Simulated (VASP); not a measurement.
# Be4FeGe (F-43m) in VASP: notebook, part 2 of 2

VASP 6.6.1.

### 3 Relaxation of the atoms, r2SCAN (8.18 Å³/atom)

This run uses another cell than the first one, of 8.18 Å³/atom.

File POSCAR:

```
Be4FeGe
1.0
    0.0000000000      2.9062711763      2.9062711763
    2.9062711763      0.0000000000      2.9062711763
    2.9062711763      2.9062711763      0.0000000000
Be Fe Ge
4 1 1
Direct
    0.3761346499      0.3761346499      0.3761346499
    0.8715960502      0.3761346499      0.3761346499
    0.3761346499      0.3761346499      0.8715960502
    0.3761346499      0.8715960502      0.3761346499
    0.7500000000      0.7500000000      0.7500000000
    0.0000000000      0.0000000000      0.0000000000
```

File INCAR.step1:

```
ALGO = Normal ; EDIFF = 1E-5
EDIFFG = -0.01 ; ENCUT = 580
GGA = PE ; GGA_COMPAT = F
IBRION = 2 ; ISMEAR = 0
LASPH = T ; LCHARG = F
LREAL = F ; LWAVE = T
NELM = 120 ; NELMIN = 4
NSW = 100 ; PREC = Accurate
SIGMA = 0.1
```

File INCAR.step2:

```
ALGO = Normal ; EDIFF = 1E-7
EDIFFG = -0.01 ; ENCUT = 580
GGA_COMPAT = F ; IBRION = 2
ISIF = 2 ; ISMEAR = 0
ISTART = 1 ; LASPH = T
LCHARG = F ; LMIXTAU = T
LREAL = F ; LWAVE = F
METAGGA = R2SCAN ; NELM = 120
NELMIN = 4 ; NSW = 50
PREC = Accurate ; SIGMA = 0.1
```

File KPOINTS:

```
k-points
0
Gamma
  10 10 10
```

Potentials or basis: VASP PAW PBE potentials, release 64 (Be, Fe, Ge_d).

Started as:

```bash
$ cat potpaw_PBE.64/Be/POTCAR potpaw_PBE.64/Fe/POTCAR potpaw_PBE.64/Ge_d/POTCAR > POTCAR
$ cp INCAR.step1 INCAR
$ mpirun -np 1 vasp_std > vasp.out
$ cp INCAR.step2 INCAR
$ mpirun -np 1 vasp_std > vasp.out
```

OUTCAR:

```text
EDIFF = 1E-7
   EDIFFG = -0.01
   ENCUT = 580
   IBRION = 2
   ISIF = 2
   ISMEAR = 0
   ISTART = 1
   LASPH = T
   LREAL = F
   METAGGA = R2SCAN
   NELM = 120
   NELMIN = 4
   NSW = 50
   PREC = Accurate

 ion  position               nearest neighbor table
   1  0.376  0.376  0.376-   2 2.04   3 2.04   4 2.04   3 2.07   4 2.07   2 2.07   5 2.41   5 2.41
                             5 2.41   6 2.41   6 2.41   6 2.41
   2  0.872  0.376  0.376-   1 2.04   3 2.04   4 2.04   1 2.07   3 2.07   4 2.07   5 2.41   5 2.41
                             5 2.41   6 2.41   6 2.41   6 2.41
   3  0.376  0.376  0.872-   1 2.04   2 2.04   4 2.04   1 2.07   4 2.07   2 2.07   5 2.41   5 2.41
                             5 2.41   6 2.41   6 2.41   6 2.41
   4  0.376  0.872  0.376-   1 2.04   2 2.04   3 2.04   3 2.07   1 2.07   2 2.07   5 2.41   5 2.41
                             5 2.41   6 2.41   6 2.41   6 2.41
   5  0.750  0.750  0.750-   3 2.41   4 2.41   2 2.41   3 2.41   2 2.41   4 2.41   1 2.41   1 2.41
                             1 2.41   2 2.41   4 2.41   3 2.41   6 2.52   6 2.52   6 2.52   6 2.52
   6  0.000  0.000  0.000-   2 2.41   3 2.41   4 2.41   1 2.41   1 2.41   1 2.41   2 2.41   2 2.41
                             3 2.41   4 2.41   3 2.41   4 2.41   5 2.52   5 2.52   5 2.52   5 2.52

  LATTYP: Found a face centered cubic cell.
 ALAT       =     5.8125423526

  Lattice vectors:

 A1 = (   0.0000000000,   2.9062711763,   2.9062711763)
 A2 = (   2.9062711763,   0.0000000000,   2.9062711763)
 A3 = (   2.9062711763,   2.9062711763,   0.0000000000)

Analysis of symmetry for initial positions (statically):
=====================================================================
 Subroutine PRICEL returns:
 Original cell was already a primitive cell.

 Routine SETGRP: Setting up the symmetry group for a
 face centered cubic supercell.

 Subroutine GETGRP returns: Found 24 space group operations
 (whereof 24 operations were pure point group operations)
 out of a pool of 48 trial point group operations.

The static configuration has the point symmetry T_d .

Analysis of symmetry for dynamics (positions and initial velocities):
=====================================================================
 Subroutine PRICEL returns:
 Original cell was already a primitive cell.

 Routine SETGRP: Setting up the symmetry group for a
 face centered cubic supercell.

 Subroutine GETGRP returns: Found 24 space group operations
 (whereof 24 operations were pure point group operations)
 out of a pool of 48 trial point group operations.

The dynamic configuration has the point symmetry T_d .

 Subroutine INISYM returns: Found 24 space group operations
 (whereof 24 operations are pure point group operations),
 and found     1 'primitive' translations

----------------------------------------------------------------------------------------

                                     Primitive cell

  volume of cell :      49.0951

  direct lattice vectors                    reciprocal lattice vectors
[... 141 lines left out ...]
  ---------------------------------------------------
  free energy    TOTEN  =       -45.39274274 eV

  energy without entropy =      -45.39246518  energy(sigma->0) =      -45.39260396

------------------------ aborting loop because EDIFF is reached ----------------------------------------

  FORCE on cell =-STRESS in cart. coord.  units (eV):
  Direction    XX          YY          ZZ          XY          YZ          ZX
  --------------------------------------------------------------------------------------
  -------------------------------------------------------------------------------------
  Total        3.5846327      3.5846327      3.5846327     -0.0000000      0.0000000      0.0000000
  in kB      116.9814083    116.9814083    116.9814083     -0.0000000      0.0000000      0.0000000
  external PRESSURE =     116.9814083 kB  Pullay stress =       0.0000000 kB

 VOLUME and BASIS-vectors are now :
 -----------------------------------------------------------------------------
  energy-cutoff  :      580.00
  volume of cell :       49.10
      direct lattice vectors                 reciprocal lattice vectors
     0.000000000  2.906271176  2.906271176    -0.172041757  0.172041757  0.172041757
     2.906271176  0.000000000  2.906271176     0.172041757 -0.172041757  0.172041757
     2.906271176  2.906271176  0.000000000     0.172041757  0.172041757 -0.172041757

 POSITION                                       TOTAL-FORCE (eV/Angst)
 -----------------------------------------------------------------------------------
      2.18630      2.18630      2.18630        -0.007474     -0.007474     -0.007474
      2.18630      3.62624      3.62624        -0.007474      0.007474      0.007474
      3.62624      3.62624      2.18630         0.007474      0.007474     -0.007474
      3.62624      2.18630      3.62624         0.007474     -0.007474      0.007474
      4.35941      4.35941      4.35941        -0.000000     -0.000000     -0.000000
      0.00000      0.00000      0.00000        -0.000000     -0.000000     -0.000000
 -----------------------------------------------------------------------------------
    total drift:                                0.000000      0.000000     -0.000000

  FREE ENERGIE OF THE ION-ELECTRON SYSTEM (eV)
  ---------------------------------------------------
  free  energy   TOTEN  =       -45.3927427446 eV

  energy  without entropy=      -45.3924651803  energy(sigma->0) =      -45.39260396

--------------------------------------- Ionic step        2  -------------------------------------------

 number of electron      29.9999996 magnetization

 Free energy of the ion-electron system (eV)
  ---------------------------------------------------
  ext. energy  EPLUGINS =         0.00000000
  ---------------------------------------------------
  free energy    TOTEN  =       -45.39274998 eV

  energy without entropy =      -45.39247210  energy(sigma->0) =      -45.39261104

 E-fermi :   8.7422     XC(G=0): -13.4080

 val. band max:        8.6579209186   @ k =   0.0000   0.0000   0.0000
 cond. band min:       8.9738789840   @ k =   0.1000   0.0000   0.0000
 fundamental gap:      0.3159580654
 Fermi energy:         8.7422390177

 k-point     1 :       0.0000    0.0000    0.0000
  band No.  band energies     occupation
      1     -17.1256      2.00000
      2     -17.1256      2.00000
      3     -17.1256      2.00000
      4     -17.1246      2.00000
      5     -17.1246      2.00000
      6      -5.3904      2.00000
[... 505 lines left out ...]
      6      -3.5994      2.00000
[... 11 lines left out ...]
     18      13.1871      0.00000
     19      14.6437      0.00000

 [... further k-points ...]

------------------------ aborting loop because EDIFF is reached ----------------------------------------

  FORCE on cell =-STRESS in cart. coord.  units (eV):
  Direction    XX          YY          ZZ          XY          YZ          ZX
  --------------------------------------------------------------------------------------
  -------------------------------------------------------------------------------------
  Total        3.5852299      3.5852299      3.5852299      0.0000000      0.0000000      0.0000000
  in kB      117.0008972    117.0008972    117.0008972      0.0000000      0.0000000      0.0000000
  external PRESSURE =     117.0008972 kB  Pullay stress =       0.0000000 kB

 VOLUME and BASIS-vectors are now :
 -----------------------------------------------------------------------------
  energy-cutoff  :      580.00
  volume of cell :       49.10
      direct lattice vectors                 reciprocal lattice vectors
     0.000000000  2.906271176  2.906271176    -0.172041757  0.172041757  0.172041757
     2.906271176  0.000000000  2.906271176     0.172041757 -0.172041757  0.172041757
     2.906271176  2.906271176  0.000000000     0.172041757  0.172041757 -0.172041757

 POSITION                                       TOTAL-FORCE (eV/Angst)
 -----------------------------------------------------------------------------------
      2.18594      2.18594      2.18594         0.003863      0.003863      0.003863
      2.18594      3.62660      3.62660         0.003863     -0.003863     -0.003863
      3.62660      3.62660      2.18594        -0.003863     -0.003863      0.003863
      3.62660      2.18594      3.62660        -0.003863      0.003863     -0.003863
      4.35941      4.35941      4.35941        -0.000000     -0.000000     -0.000000
      5.81254      5.81254      5.81254        -0.000000     -0.000000     -0.000000
 -----------------------------------------------------------------------------------
    total drift:                                0.000000      0.000000     -0.000000

  FREE ENERGIE OF THE ION-ELECTRON SYSTEM (eV)
  ---------------------------------------------------
  free  energy   TOTEN  =       -45.3927499777 eV

  energy  without entropy=      -45.3924720978  energy(sigma->0) =      -45.39261104

 reached required accuracy - stopping structural energy minimisation
```

It took 3.8 min on 1 thread of Oxide Virtual Turin-like, shared host; peak memory 0.21 GiB.

Results:

| Item | Value |
| --- | --- |
| Free energy | -45.3927 eV |
| Energy gained by relaxing | 0.0 meV/atom |
| Ionic steps | 2 |
| Pressure after relaxing | 11.7 GPa |
| Largest force after relaxing | 0.007 eV/Å |
| Band gap on the k mesh | 0.02 eV (least direct gap 0.08 eV) |

Forces on the atoms (eV/Å):
```
Be   0.004  0.004  0.004
Be   0.004 -0.004 -0.004
Be  -0.004 -0.004  0.004
Be  -0.004  0.004 -0.004
Fe   0.000  0.000  0.000
Ge   0.000  0.000  0.000
```

Final structure:
```yaml
crystal:
  lattice:
    - [0.00000, 2.90627, 2.90627]
    - [2.90627, 0.00000, 2.90627]
    - [2.90627, 2.90627, 0.00000]
  atoms:
    - { symbol: Be, position: [0.37607, 0.37607, 0.37607] }
    - { symbol: Be, position: [0.87178, 0.37607, 0.37607] }
    - { symbol: Be, position: [0.37607, 0.37607, 0.87178] }
    - { symbol: Be, position: [0.37607, 0.87178, 0.37607] }
    - { symbol: Fe, position: [0.75000, 0.75000, 0.75000] }
    - { symbol: Ge, position: [0.00000, 0.00000, 0.00000] }
```

Caveat: the smearing spreads over this small gap; the PAW data sets were made with another functional, which shifts forces and pressure a little. Spin polarisation is off, so any magnetic state and its effect on volume and gap are missing.

The gap in the log of VASP goes by the Fermi energy; the results here count the filled bands.